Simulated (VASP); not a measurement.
Wanted: the native input for a VASP 6.6.1 run.

```
Task                   : single point
Functional             : PBEsol
Potentials or basis    : VASP PAW PBE potentials, release 64 (Hf_pv, Be)
Cutoff                 : 520 eV
k mesh                 : 5 × 5 × 6
Occupations            : fermi-dirac, width 0.05 eV
Spin                   : no spin polarisation
Dipole correction      : no
Further INCAR settings : ALGO = Normal; EDIFF = 1e-06; NBANDS = 19
```

The structure of HfBe5 lies in POSCAR:

```
HfBe5
1.0
    4.4969526809      0.0000000000      0.0000000000
   -2.2484763404      3.8944752612      0.0000000000
    0.0000000000      0.0000000000      3.4168753170
Hf Be
1 5
Direct
    0.0000000000      0.0000000000      0.0000000000
    0.3333333333      0.6666666667      0.0000000000
    0.6666666667      0.3333333333      0.0000000000
    0.5000000000      0.0000000000      0.5000000000
    0.5000000000      0.5000000000      0.5000000000
    0.0000000000      0.5000000000      0.5000000000
```

One way to write it, as run:

INCAR

```
SYSTEM = HfBe5
  ALGO = Normal
  EDIFF = 1E-6
  ENCUT = 520
  GGA = PS
  ISIF = 2
  ISMEAR = -1
  LASPH = .TRUE.
  LCHARG = .TRUE.
  LELF = .TRUE.
  LREAL = .FALSE.
  LVHAR = .TRUE.
  LWAVE = .FALSE.
  NBANDS = 19
  NELM = 60
  PREC = Accurate
  SIGMA = 0.05
```

KPOINTS

```
k-points
0
G
  5 5 6
  0 0 0
```

Potentials or basis: VASP PAW PBE potentials, release 64 (Hf_pv, Be).

Run with:

```bash
$ cat potpaw_PBE.64/Hf_pv/POTCAR potpaw_PBE.64/Be/POTCAR > POTCAR
$ mpirun -np 1 vasp_std > vasp.out
```

Results of the run:

```yaml
Pressure: 0.2 GPa
Band_gap_on_the_k_mesh: zero (bands 10 and 11 overlap by 0.73 eV)
```

Caveat: the PAW data sets were made with another functional, which shifts forces and pressure a little; spin-orbit coupling is left out, which moves the levels of the heavy elements.

Wall time 26 s on 1 thread of Intel Xeon 8259CL (shared host), peak memory 0.19 GiB.
